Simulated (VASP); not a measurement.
# TlNiF3 (Pm-3m) in VASP: notebook, part 2 of 3

VASP 6.6.1. Earlier steps stand in the parts before.

### Step 3. Single point, PBEsol+U, collinear spin, ferromagnetic start

INCAR

```
SYSTEM = TlNiF3
PREC     = Accurate       ! precision mode
ENCUT    = 520            ! plane-wave cutoff, eV
EDIFF    = 1E-6           ! SCF threshold, eV
ISMEAR   = -1             ! smearing method
SIGMA    = 0.1            ! smearing width, eV
LREAL    = .False.        ! projectors in reciprocal space
LASPH    = .True.         ! aspherical terms in the spheres
NELM     = 150            ! most SCF steps
ALGO     = Normal         ! electronic algorithm
ISIF     = 2              ! what is computed and relaxed
LWAVE    = .False.        ! write WAVECAR
LCHARG   = .True.         ! write CHGCAR
ISPIN    = 2              ! spin polarisation
MAGMOM   = 0 2 0 0 0      ! initial moments
LORBIT   = 11             ! projections on sites
LMAXMIX  = 4              ! l up to which the mixer works
LDAU     = .True.         ! DFT+U
LDAUTYPE = 2            
LDAUL    = -1 2 -1        ! shell
LDAUU    = 0 4 0          ! U, eV
LDAUJ    = 0 0 0        
LDAUPRINT= 1            
GGA      = PS             ! functional
LELF     = .True.         ! ELF
LVHAR    = .True.       
NBANDS   = 34             ! bands
```

KPOINTS

```
regular mesh
0
Gamma
  5 5 5
  0 0 0
```

POSCAR

```
TlNiF3
1.0
    4.0873580000      0.0000000000      0.0000000000
    0.0000000000      4.0873580000      0.0000000000
    0.0000000000      0.0000000000      4.0873580000
Tl Ni F
1 1 3
Direct
    0.5000000000      0.5000000000      0.5000000000
    0.0000000000      0.0000000000      0.0000000000
    0.5000000000      0.0000000000      0.0000000000
    0.0000000000      0.5000000000      0.0000000000
    0.0000000000      0.0000000000      0.5000000000
```

Potentials or basis: VASP PAW PBE potentials, release 64 (Tl_d, Ni, F).

Started as:

```
$ cat potpaw_PBE.64/Tl_d/POTCAR potpaw_PBE.64/Ni/POTCAR potpaw_PBE.64/F/POTCAR > POTCAR
$ mpirun -np 1 vasp_std > vasp.out
```

OUTCAR:

```text
SYSTEM = TlNiF3
   PREC = Accurate
   ENCUT = 520
   EDIFF = 1E-6
   ISMEAR = -1
   LREAL = .False.
   LASPH = .True.
   NELM = 150
   ISIF = 2
   ISPIN = 2
   LORBIT = 11
   GGA = PS

 ion  position               nearest neighbor table
   1  0.500  0.500  0.500-   3 2.89   4 2.89   5 2.89   3 2.89   4 2.89   3 2.89   5 2.89   3 2.89
                             4 2.89   5 2.89   4 2.89   5 2.89   2 3.54   2 3.54   2 3.54   2 3.54
   2  0.000  0.000  0.000-   3 2.04   4 2.04   5 2.04   5 2.04   4 2.04   3 2.04   1 3.54   1 3.54
                             1 3.54   1 3.54   1 3.54   1 3.54   1 3.54   1 3.54
   3  0.500  0.000  0.000-   2 2.04   2 2.04   1 2.89   1 2.89   1 2.89   1 2.89
   4  0.000  0.500  0.000-   2 2.04   2 2.04   1 2.89   1 2.89   1 2.89   1 2.89
   5  0.000  0.000  0.500-   2 2.04   2 2.04   1 2.89   1 2.89   1 2.89   1 2.89

  LATTYP: Found a simple cubic cell.
 ALAT       =     4.0873580000

  Lattice vectors:

 A1 = (   4.0873580000,   0.0000000000,   0.0000000000)
 A2 = (   0.0000000000,   4.0873580000,   0.0000000000)
 A3 = (   0.0000000000,   0.0000000000,   4.0873580000)

Analysis of symmetry for initial positions (statically):
=====================================================================
 Subroutine PRICEL returns:
 Original cell was already a primitive cell.

 Routine SETGRP: Setting up the symmetry group for a
 simple cubic supercell.

 Subroutine GETGRP returns: Found 48 space group operations
 (whereof 48 operations were pure point group operations)
 out of a pool of 48 trial point group operations.

The static configuration has the point symmetry O_h .

Analysis of symmetry for dynamics (positions and initial velocities):
=====================================================================
 Subroutine PRICEL returns:
 Original cell was already a primitive cell.

 Routine SETGRP: Setting up the symmetry group for a
 simple cubic supercell.

 Subroutine GETGRP returns: Found 48 space group operations
 (whereof 48 operations were pure point group operations)
 out of a pool of 48 trial point group operations.

The dynamic configuration has the point symmetry O_h .

Analysis of structural, dynamic, and magnetic symmetry:
=====================================================================
 Subroutine PRICEL returns:
 Original cell was already a primitive cell.

 Routine SETGRP: Setting up the symmetry group for a
 simple cubic supercell.

 Subroutine GETGRP returns: Found 48 space group operations
 (whereof 48 operations were pure point group operations)
 out of a pool of 48 trial point group operations.

The overall configuration has the point symmetry O_h .

 Subroutine INISYM returns: Found 48 space group operations
 (whereof 48 operations are pure point group operations),
 and found     1 'primitive' translations

[... 136 lines left out ...]
  0.0000  0.0000 -0.0000  0.9787  0.0000
 -0.0000 -0.0000  0.0000  0.0000  1.0217

spin component  2

  0.9767  0.0000  0.0000  0.0000  0.0000
  0.0000  0.9767  0.0000  0.0000  0.0000
  0.0000  0.0000  0.1175  0.0000  0.0000
  0.0000  0.0000  0.0000  0.9767 -0.0000
  0.0000  0.0000  0.0000 -0.0000  0.1175

 occupancies and eigenvectors

  o =  0.1175  v =  0.0000  0.0000  0.0000  0.0000  0.0000  0.0000  0.0000 -1.0000  0.0000  0.0010      0.0000  0.0000  0.0000  0.0000  0.0000  0.0000  0.0000  0.0000  0.0000  0.0000
  o =  0.1175  v =  0.0000  0.0000  0.0000  0.0000  0.0000  0.0000 -0.0000  0.0010 -0.0000  1.0000      0.0000  0.0000  0.0000  0.0000  0.0000  0.0000  0.0000  0.0000  0.0000  0.0000
  o =  0.9767  v =  0.0000  0.0000  0.0000  0.0000  0.0000  1.0000  0.0000  0.0000  0.0000  0.0000      0.0000  0.0000  0.0000  0.0000  0.0000  0.0000  0.0000  0.0000  0.0000  0.0000
  o =  0.9767  v =  0.0000  0.0000  0.0000  0.0000  0.0000  0.0000  0.3725  0.0000 -0.9280 -0.0000      0.0000  0.0000  0.0000  0.0000  0.0000  0.0000  0.0000  0.0000  0.0000  0.0000
  o =  0.9767  v =  0.0000  0.0000  0.0000  0.0000  0.0000  0.0000  0.9280 -0.0000  0.3725  0.0000      0.0000  0.0000  0.0000  0.0000  0.0000  0.0000  0.0000  0.0000  0.0000  0.0000
  o =  0.9787  v =  0.0000  0.8712  0.0000 -0.4909 -0.0000  0.0000  0.0000  0.0000  0.0000  0.0000      0.0000  0.0000  0.0000  0.0000  0.0000  0.0000  0.0000  0.0000  0.0000  0.0000
  o =  0.9787  v =  0.0000 -0.4909 -0.0000 -0.8712  0.0000  0.0000  0.0000  0.0000  0.0000  0.0000      0.0000  0.0000  0.0000  0.0000  0.0000  0.0000  0.0000  0.0000  0.0000  0.0000
  o =  0.9787  v =  1.0000  0.0000  0.0000  0.0000  0.0000  0.0000  0.0000  0.0000  0.0000  0.0000      0.0000  0.0000  0.0000  0.0000  0.0000  0.0000  0.0000  0.0000  0.0000  0.0000
  o =  1.0217  v =  0.0000 -0.0000 -0.0026  0.0000 -1.0000  0.0000  0.0000  0.0000  0.0000  0.0000      0.0000  0.0000  0.0000  0.0000  0.0000  0.0000  0.0000  0.0000  0.0000  0.0000
  o =  1.0217  v =  0.0000 -0.0000  1.0000 -0.0000 -0.0026  0.0000  0.0000  0.0000  0.0000  0.0000      0.0000  0.0000  0.0000  0.0000  0.0000  0.0000  0.0000  0.0000  0.0000  0.0000

 number of electron      43.9999985 magnetization       1.9999996

 Free energy of the ion-electron system (eV)
  ---------------------------------------------------
  ext. energy  EPLUGINS =         0.00000000
  ---------------------------------------------------
  free energy    TOTEN  =       -22.10722829 eV

  energy without entropy =      -22.10722114  energy(sigma->0) =      -22.10722471

 E-fermi :   3.7969     XC(G=0): -10.8082

 val. band max:        2.6658658641   @ k =   0.4000   0.4000   0.0000
 cond. band min:       4.9216701764   @ k =   0.0000   0.0000   0.0000
 fundamental gap:      2.2558043123
 Fermi energy:         3.7968772098

 spin component 1

 k-point     1 :       0.0000    0.0000    0.0000
  band No.  band energies     occupation
      1     -19.3817      1.00000
      2     -18.7962      1.00000
      3     -18.7962      1.00000
      4      -5.8489      1.00000
      5      -5.8489      1.00000
      6      -5.7570      1.00000
[... 359 lines left out ...]
     33      21.0751      0.00000
     34      22.3504      0.00000
 Fermi energy:         3.7968772098

 spin component 2

 k-point     1 :       0.0000    0.0000    0.0000
  band No.  band energies     occupation
      1     -19.2718      1.00000
      2     -18.6088      1.00000
      3     -18.6087      1.00000
      4      -5.8490      1.00000
      5      -5.8490      1.00000
      6      -5.7568      1.00000
[... 359 lines left out ...]
     33      21.3022      0.00000
     34      22.3480      0.00000

------------------------ aborting loop because EDIFF is reached ----------------------------------------

  FORCE on cell =-STRESS in cart. coord.  units (eV):
  Direction    XX          YY          ZZ          XY          YZ          ZX
  --------------------------------------------------------------------------------------
  -------------------------------------------------------------------------------------
  Total       -0.8427765     -0.8427765     -0.8427765     -0.0000000      0.0000000     -0.0000000
  in kB      -19.7740197    -19.7740197    -19.7740197     -0.0000000      0.0000000     -0.0000000
  external PRESSURE =     -19.7740197 kB  Pullay stress =       0.0000000 kB

 VOLUME and BASIS-vectors are now :
 -----------------------------------------------------------------------------
  energy-cutoff  :      520.00
  volume of cell :       68.29
      direct lattice vectors                 reciprocal lattice vectors
     4.087358000  0.000000000  0.000000000     0.244656817  0.000000000  0.000000000
     0.000000000  4.087358000  0.000000000     0.000000000  0.244656817  0.000000000
     0.000000000  0.000000000  4.087358000     0.000000000  0.000000000  0.244656817

 POSITION                                       TOTAL-FORCE (eV/Angst)
 -----------------------------------------------------------------------------------
      2.04368      2.04368      2.04368         0.000000      0.000000      0.000000
      0.00000      0.00000      0.00000         0.000000      0.000000      0.000000
      2.04368      0.00000      0.00000         0.000000      0.000000      0.000000
      0.00000      2.04368      0.00000         0.000000      0.000000      0.000000
      0.00000      0.00000      2.04368         0.000000      0.000000      0.000000
 -----------------------------------------------------------------------------------
    total drift:                                0.000000     -0.000000      0.000000

  FREE ENERGIE OF THE ION-ELECTRON SYSTEM (eV)
  ---------------------------------------------------
  free  energy   TOTEN  =       -22.1072282869 eV

  energy  without entropy=      -22.1072211380  energy(sigma->0) =      -22.10722471

 total charge

# of ion       s       p       d       tot
------------------------------------------
    1        1.332   0.102   9.681  11.115
    2        0.280   0.346   8.122   8.748
    3        1.734   4.328   0.000   6.061
    4        1.734   4.328   0.000   6.061
    5        1.734   4.328   0.000   6.061
--------------------------------------------------
tot          6.813  13.431  17.803  38.047

 magnetization (x)

# of ion       s       p       d       tot
------------------------------------------
    1        0.000  -0.001  -0.000  -0.001
    2        0.012   0.011   1.813   1.837
    3        0.004   0.049   0.000   0.053
    4        0.004   0.049   0.000   0.053
    5        0.004   0.049   0.000   0.053
--------------------------------------------------
tot          0.024   0.156   1.813   1.994
```

Run time: 40 s. Hardware: 1 thread of Intel Xeon Platinum 8375C at 2.90GHz (Ice Lake), shared host; peak memory 0.21 GiB.

Results:

| Property | Result |
| --- | --- |
| Free energy | -22.1072 eV |
| Pressure | -2.0 GPa |
| Band gap on the k mesh | 2.26 eV (least direct gap 2.46 eV) |
| Net moment | 2.00 μB per cell |
| Site moments | Tl -0.00; Ni +1.84; F +0.05 μB |
| Valence electrons inside the program's atomic spheres | Tl 11.12; Ni 8.75; F 6.06 |

Levels at points of the mesh, in eV from the valence-band top:
Spin up:
| k point | band 21 | band 22 | band 23 | band 24 | band 25 | band 26 |
| --- | --- | --- | --- | --- | --- | --- |
| (0.00, 0.00, 0.00) | -2.63 | -2.63 | -2.63 | 6.00 | 8.60 | 8.60 |
Spin down:
```
           k point  band 18  band 19  band 20  band 21  band 22  band 23  band 24  band 25
(0.00, 0.00, 0.00)    -2.51    -2.39    -2.39    -2.39     2.26     2.26     6.46     8.62
```

Eigenvalues of the final occupation matrices:
```csv
site,spin,trace,eigenvalues
site 2 d,1,4.98,0.98 0.98 0.98 1.02 1.02
site 2 d,2,3.17,0.12 0.12 0.98 0.98 0.98
```

Caveat: the PAW data sets were made with another functional, which shifts forces and pressure a little; spin-orbit coupling is left out, which moves the levels of the heavy elements; an odd mesh through Γ misses points on the zone boundary, where band edges can lie; a cell with one magnetic atom can't hold antiferromagnetic order, which such compounds often take.

(Part 2 of 3 ends here.)
